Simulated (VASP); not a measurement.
# Ta2Be17 (R-3m) in VASP: electric field gradients with r2SCAN

Aim: the electric field gradients of Ta2Be17 with r2SCAN.

All numbers are computed with VASP 6.6.1; they aren't measurements. Logs are shortened: lines on timing, memory, paths and dates and some standing lists are left out, and cuts for length are marked.

## 1. The cell of the first run

It takes space group R-3m (No. 166, trigonal). The conventional cell has a = 7.355 Å, b = 7.355 Å, c = 10.702 Å, α = 90.00°, β = 90.00°, γ = 120.00°. Ta (site symmetry 3m) has 19 Be at 2.58 to 2.82 Å and 1 Ta at 3.42 Å within 3.5 Å. Within 2.8 Å of Be (site symmetry 3m) lie 13 Be at 2.12 to 2.42 Å and 1 Ta at 2.58 Å. Within 2.9 Å of Be (site symmetry 2/m) lie 10 Be at 2.10 to 2.24 Å and 2 Ta at 2.82 Å. Within 2.8 Å of Be (site symmetry 2) lie 10 Be at 2.10 to 2.42 Å and 2 Ta at 2.60 Å. Be (site symmetry m) has 9 Be at 2.10 to 2.32 Å and 3 Ta at 2.62 to 2.77 Å within 2.8 Å.

## 2. Electric field gradients, r2SCAN

The input, POSCAR:

```
Ta2Be17
1.0
    3.6774329680      2.1231669140      3.5671769500
   -3.6774329680      2.1231669140      3.5671769500
    0.0000000000     -4.2463338280      3.5671769500
Ta Be
2 17
Direct
    0.8403734800      0.8403734800      0.8403734800
    0.1596265200      0.1596265200      0.1596265200
    0.5990941000      0.5990941000      0.5990941000
    0.4009059000      0.4009059000      0.4009059000
    0.5000000000      0.5000000000      0.0000000000
    0.5000000000      0.0000000000      0.5000000000
    0.0000000000      0.5000000000      0.5000000000
    0.5000000000      0.2043011300      0.7956988700
    0.2043011300      0.7956988700      0.5000000000
    0.7956988700      0.5000000000      0.2043011300
    0.5000000000      0.7956988700      0.2043011300
    0.7956988700      0.2043011300      0.5000000000
    0.2043011300      0.5000000000      0.7956988700
    0.3389106300      0.8473545600      0.8473545600
    0.8473545600      0.8473545600      0.3389106300
    0.8473545600      0.3389106300      0.8473545600
    0.6610893700      0.1526454400      0.1526454400
    0.1526454400      0.1526454400      0.6610893700
    0.1526454400      0.6610893700      0.1526454400
```

The input, INCAR.step1:

```
SYSTEM = Ta2Be17
ALGO = Normal
EDIFF = 1E-4
ENCUT = 520
GGA = PE
ISMEAR = -1
LASPH = .TRUE.
LCHARG = .FALSE.
LREAL = Auto
LWAVE = .TRUE.
NBANDS = 43
NELM = 100
PREC = Accurate
SIGMA = 0.05
```

The input, INCAR.step2:

```
SYSTEM = Ta2Be17
ALGO = Normal
EDIFF = 1E-8
ENCUT = 520
ISIF = 2
ISMEAR = -1
ISTART = 1
LASPH = .TRUE.
LCHARG = .FALSE.
LEFG = .TRUE.
LMIXTAU = .TRUE.
LREAL = Auto
LWAVE = .FALSE.
METAGGA = R2SCAN
NBANDS = 43
NELM = 100
PREC = Accurate
SIGMA = 0.05
```

The input, KPOINTS:

```
k-points
0
G
  6 6 6
  0 0 0
```

Potentials or basis: VASP PAW PBE potentials, release 64 (Ta_pv, Be).

Command:

```bash
> cat potpaw_PBE.64/Ta_pv/POTCAR potpaw_PBE.64/Be/POTCAR > POTCAR
> cp INCAR.step1 INCAR
> mpirun -np 1 vasp_std > vasp.out
> cp INCAR.step2 INCAR
> mpirun -np 1 vasp_std > vasp.out
```

OUTCAR:

```text
SYSTEM = Ta2Be17
   EDIFF = 1E-8
   ENCUT = 520
   ISIF = 2
   ISMEAR = -1
   ISTART = 1
   LASPH = .TRUE.
   LREAL = Auto
   METAGGA = R2SCAN
   NELM = 100
   PREC = Accurate

 ion  position               nearest neighbor table
   1  0.840  0.840  0.840-   3 2.58  10 2.60  11 2.60   9 2.60  12 2.60   8 2.60  13 2.60  18 2.62
                            17 2.62  19 2.62  15 2.77  16 2.77  14 2.77  15 2.77  14 2.77  16 2.77
   2  0.160  0.160  0.160-   4 2.58   8 2.60  13 2.60  12 2.60   9 2.60  10 2.60  11 2.60  15 2.62
                            14 2.62  16 2.62  18 2.77  19 2.77  17 2.77  18 2.77  17 2.77  19 2.77
   3  0.599  0.599  0.599-   4 2.12   5 2.24   6 2.24   7 2.24  15 2.32  14 2.32  16 2.32   1 2.58

   4  0.401  0.401  0.401-   3 2.12   5 2.24   6 2.24   7 2.24  18 2.32  17 2.32  19 2.32   2 2.58

   5  0.500  0.500  0.000-   8 2.10  10 2.10  11 2.10  13 2.10  14 2.14  16 2.14  17 2.14  19 2.14
                             3 2.24   4 2.24   1 2.82   2 2.82
   6  0.500  0.000  0.500-   9 2.10  12 2.10  11 2.10   8 2.10  14 2.14  17 2.14  15 2.14  18 2.14
                             3 2.24   4 2.24   1 2.82   2 2.82
   7  0.000  0.500  0.500-   9 2.10  12 2.10  10 2.10  13 2.10  16 2.14  19 2.14  18 2.14  15 2.14
                             3 2.24   4 2.24   1 2.82   2 2.82
   8  0.500  0.204  0.796-   6 2.10   5 2.10  12 2.17  13 2.17  16 2.21  18 2.21  14 2.24  17 2.24
                             2 2.60   1 2.60
   9  0.204  0.796  0.500-   6 2.10   7 2.10  11 2.17  13 2.17  14 2.21  19 2.21  18 2.24  15 2.24
                             1 2.60   2 2.60
  10  0.796  0.500  0.204-   7 2.10   5 2.10  12 2.17  11 2.17  17 2.21  15 2.21  19 2.24  16 2.24
                             1 2.60   2 2.60
  11  0.500  0.796  0.204-   6 2.10   5 2.10   9 2.17  10 2.17  19 2.21  15 2.21  17 2.24  14 2.24
                             1 2.60   2 2.60
  12  0.796  0.204  0.500-   6 2.10   7 2.10   8 2.17  10 2.17  16 2.21  17 2.21  15 2.24  18 2.24
                             1 2.60   2 2.60
  13  0.204  0.500  0.796-   7 2.10   5 2.10   9 2.17   8 2.17  14 2.21  18 2.21  16 2.24  19 2.24
                             2 2.60   1 2.60
  14  0.339  0.847  0.847-  19 2.10  18 2.10   6 2.14   5 2.14   9 2.21  13 2.21   8 2.24  11 2.24
                             3 2.32   2 2.62   1 2.77   1 2.77
  15  0.847  0.847  0.339-  17 2.10  19 2.10   6 2.14   7 2.14  10 2.21  11 2.21   9 2.24  12 2.24
                             3 2.32   2 2.62   1 2.77   1 2.77
  16  0.847  0.339  0.847-  17 2.10  18 2.10   7 2.14   5 2.14  12 2.21   8 2.21  13 2.24  10 2.24
                             3 2.32   2 2.62   1 2.77   1 2.77
  17  0.661  0.153  0.153-  16 2.10  15 2.10   6 2.14   5 2.14  12 2.21  10 2.21  11 2.24   8 2.24
                             4 2.32   1 2.62   2 2.77   2 2.77
  18  0.153  0.153  0.661-  14 2.10  16 2.10   6 2.14   7 2.14   8 2.21  13 2.21  12 2.24   9 2.24
[... 1271 lines left out ...]
  Total       -0.1880246     -0.1880246     -0.3057699     -0.0000000      0.0000000     -0.0000000
  in kB       -1.8026879     -1.8026879     -2.9315714     -0.0000000      0.0000000     -0.0000000
  external PRESSURE =      -2.1789824 kB  Pullay stress =       0.0000000 kB

 VOLUME and BASIS-vectors are now :
 -----------------------------------------------------------------------------
  energy-cutoff  :      520.00
  volume of cell :      167.11
      direct lattice vectors                 reciprocal lattice vectors
     3.677432968  2.123166914  3.567176950     0.135964409  0.078499088  0.093444575
    -3.677432968  2.123166914  3.567176950    -0.135964409  0.078499088  0.093444575
     0.000000000 -4.246333828  3.567176950     0.000000000 -0.156998176  0.093444575

 POSITION                                       TOTAL-FORCE (eV/Angst)
 -----------------------------------------------------------------------------------
      0.00000      0.00000      8.99328         0.000000     -0.000000      0.022870
      0.00000      0.00000      1.70825         0.000000     -0.000000     -0.022870
      0.00000      0.00000      6.41122         0.000000     -0.000000     -0.006139
      0.00000      0.00000      4.29031         0.000000     -0.000000      0.006139
      0.00000      2.12317      3.56718         0.000000     -0.000000      0.000000
      1.83872     -1.06158      3.56718         0.000000     -0.000000      0.000000
[... 11 lines left out ...]
      0.00000     -2.15902      3.44725         0.000000      0.000484      0.022295
     -1.86977      1.07951      3.44725         0.000419     -0.000242      0.022295
 -----------------------------------------------------------------------------------
    total drift:                               -0.000000      0.000000      0.000000

  FREE ENERGIE OF THE ION-ELECTRON SYSTEM (eV)
  ---------------------------------------------------
  free  energy   TOTEN  =      -174.6830457751 eV

  energy  without entropy=     -174.6580883634  energy(sigma->0) =     -174.67056707

 Electric field gradients (V/A^2)
---------------------------------------------------------------------
 ion       V_xx      V_yy      V_zz      V_xy      V_xz      V_yz
---------------------------------------------------------------------
   1      -9.232    -9.232    18.464     0.000     0.000     0.000
   2      -9.232    -9.232    18.464    -0.000    -0.000     0.000
   3       1.072     1.072    -2.144     0.000     0.000    -0.000
   4       1.072     1.072    -2.144     0.000    -0.000    -0.000
   5      -0.977     1.558    -0.581     0.000    -0.000    -0.444
   6       0.924    -0.343    -0.581    -1.097    -0.384     0.222
[... 11 lines left out ...]
  18      -0.474    -0.651     1.124     0.000    -0.000     0.178
  19      -0.606    -0.518     1.124     0.077     0.154    -0.089
---------------------------------------------------------------------

 Electric field gradients after diagonalization (V/A^2)
 (convention: |V_zz| > |V_xx| > |V_yy|)
----------------------------------------------------------------------
 ion       V_xx      V_yy      V_zz     asymmetry (V_yy - V_xx)/ V_zz
----------------------------------------------------------------------
   1      -9.232    -9.232    18.464       0.000
   2      -9.232    -9.232    18.464       0.000
   3       1.072     1.072    -2.144       0.000
   4       1.072     1.072    -2.144       0.000
   5      -0.977    -0.670     1.646       0.186
   6      -0.977    -0.670     1.646       0.186
[... 11 lines left out ...]
  18      -0.668    -0.474     1.142       0.170
  19      -0.668    -0.474     1.142       0.170
----------------------------------------------------------------------

           NMR quadrupolar parameters

 Cq : quadrupolar parameter    Cq=e*Q*V_zz/h
 eta: asymmetry parameters     (V_yy - V_xx)/ V_zz
 Q  : nuclear electric quadrupole moment in mb (millibarn)
----------------------------------------------------------------------
 ion       Cq(MHz)       eta       Q (mb)
----------------------------------------------------------------------
   1       0.045       0.000       1.000
   2       0.045       0.000       1.000
   3      -0.005       0.000       1.000
   4      -0.005       0.000       1.000
   5       0.004       0.186       1.000
   6       0.004       0.186       1.000
[... 11 lines left out ...]
  18       0.003       0.170       1.000
  19       0.003       0.170       1.000
----------------------------------------------------------------------
```

OUTCAR.step1:

```text
SYSTEM = Ta2Be17
   EDIFF = 1E-4
   ENCUT = 520
   GGA = PE
   ISMEAR = -1
   LASPH = .TRUE.
   LREAL = Auto
   NELM = 100
[... 1329 lines left out ...]
      1.83872     -1.06158      3.56718        -0.000000     -0.000000     -0.000000
[... 11 lines left out ...]
      0.00000     -2.15902      3.44725        -0.000000      0.012463      0.039229
     -1.86977      1.07951      3.44725         0.010793     -0.006232      0.039229
 -----------------------------------------------------------------------------------
    total drift:                               -0.000000      0.000000      0.000000

  FREE ENERGIE OF THE ION-ELECTRON SYSTEM (eV)
  ---------------------------------------------------
  free  energy   TOTEN  =       -91.1246176612 eV

  energy  without entropy=      -91.0979078155  energy(sigma->0) =      -91.11126274
```

Run time: 12 min. Hardware: 1 thread of Intel Xeon Platinum 8488C (Sapphire Rapids), shared host; peak memory 0.36 GiB.

What came out:

| Property | Result |
| --- | --- |
| Free energy | -174.6830 eV |
| Pressure | -0.2 GPa |
| Largest force | 0.029 eV/Å |
| Band gap on the k mesh | zero (bands 28 and 29 overlap by 1.45 eV) |
| Largest electric field gradient by atom | Ta +18.5; Be -2.1, +1.6, +3.1, +1.1 (each value once) V/Å² |

Forces in eV/Å, atoms in the order of the input:
```
Ta   0.000  0.000  0.023
Ta   0.000  0.000 -0.023
Be   0.000  0.000 -0.006
Be   0.000  0.000  0.006
Be   0.000  0.000  0.000
Be   0.000  0.000  0.000
Be   0.000  0.000  0.000
Be  -0.014  0.025  0.000
Be   0.029  0.000  0.000
Be  -0.014 -0.025  0.000
Be   0.014 -0.025  0.000
Be  -0.029  0.000  0.000
Be   0.014  0.025  0.000
Be   0.000  0.000 -0.022
Be   0.000  0.000 -0.022
Be   0.000  0.000 -0.022
Be   0.000  0.000  0.022
Be   0.000  0.000  0.022
Be   0.000  0.000  0.022
```

Stress tensor (GPa, compression positive):
```
-0.18  0.00  0.00
 0.00 -0.18  0.00
 0.00  0.00 -0.29
```

Electric field gradients, principal values (V/Å²):
| atom | least | middle | greatest (by size) |
| --- | --- | --- | --- |
| 1 Ta | -9.232 | -9.232 | 18.464 |
| 2 Ta | -9.232 | -9.232 | 18.464 |
| 3 Be | 1.072 | 1.072 | -2.144 |
| 4 Be | 1.072 | 1.072 | -2.144 |
| 5 Be | -0.670 | -0.977 | 1.646 |
| 6 Be | -0.670 | -0.977 | 1.646 |
| 7 Be | -0.670 | -0.977 | 1.646 |
| 8 Be | -0.267 | -2.792 | 3.059 |
| 9 Be | -0.267 | -2.792 | 3.059 |
| 10 Be | -0.267 | -2.792 | 3.059 |
| 11 Be | -0.267 | -2.792 | 3.059 |
| 12 Be | -0.267 | -2.792 | 3.059 |
| 13 Be | -0.267 | -2.792 | 3.059 |
| 14 Be | -0.474 | -0.668 | 1.142 |
| 15 Be | -0.474 | -0.668 | 1.142 |
| 16 Be | -0.474 | -0.668 | 1.142 |
| 17 Be | -0.474 | -0.668 | 1.142 |
| 18 Be | -0.474 | -0.668 | 1.142 |
| 19 Be | -0.474 | -0.668 | 1.142 |

Caveat: without QUAD_EFG the Cq values of the log hold for a quadrupole moment of 1 mb, not for the nuclei; the PAW data sets were made with another functional, which shifts forces and pressure a little; spin-orbit coupling is left out, which moves the levels of the heavy elements.
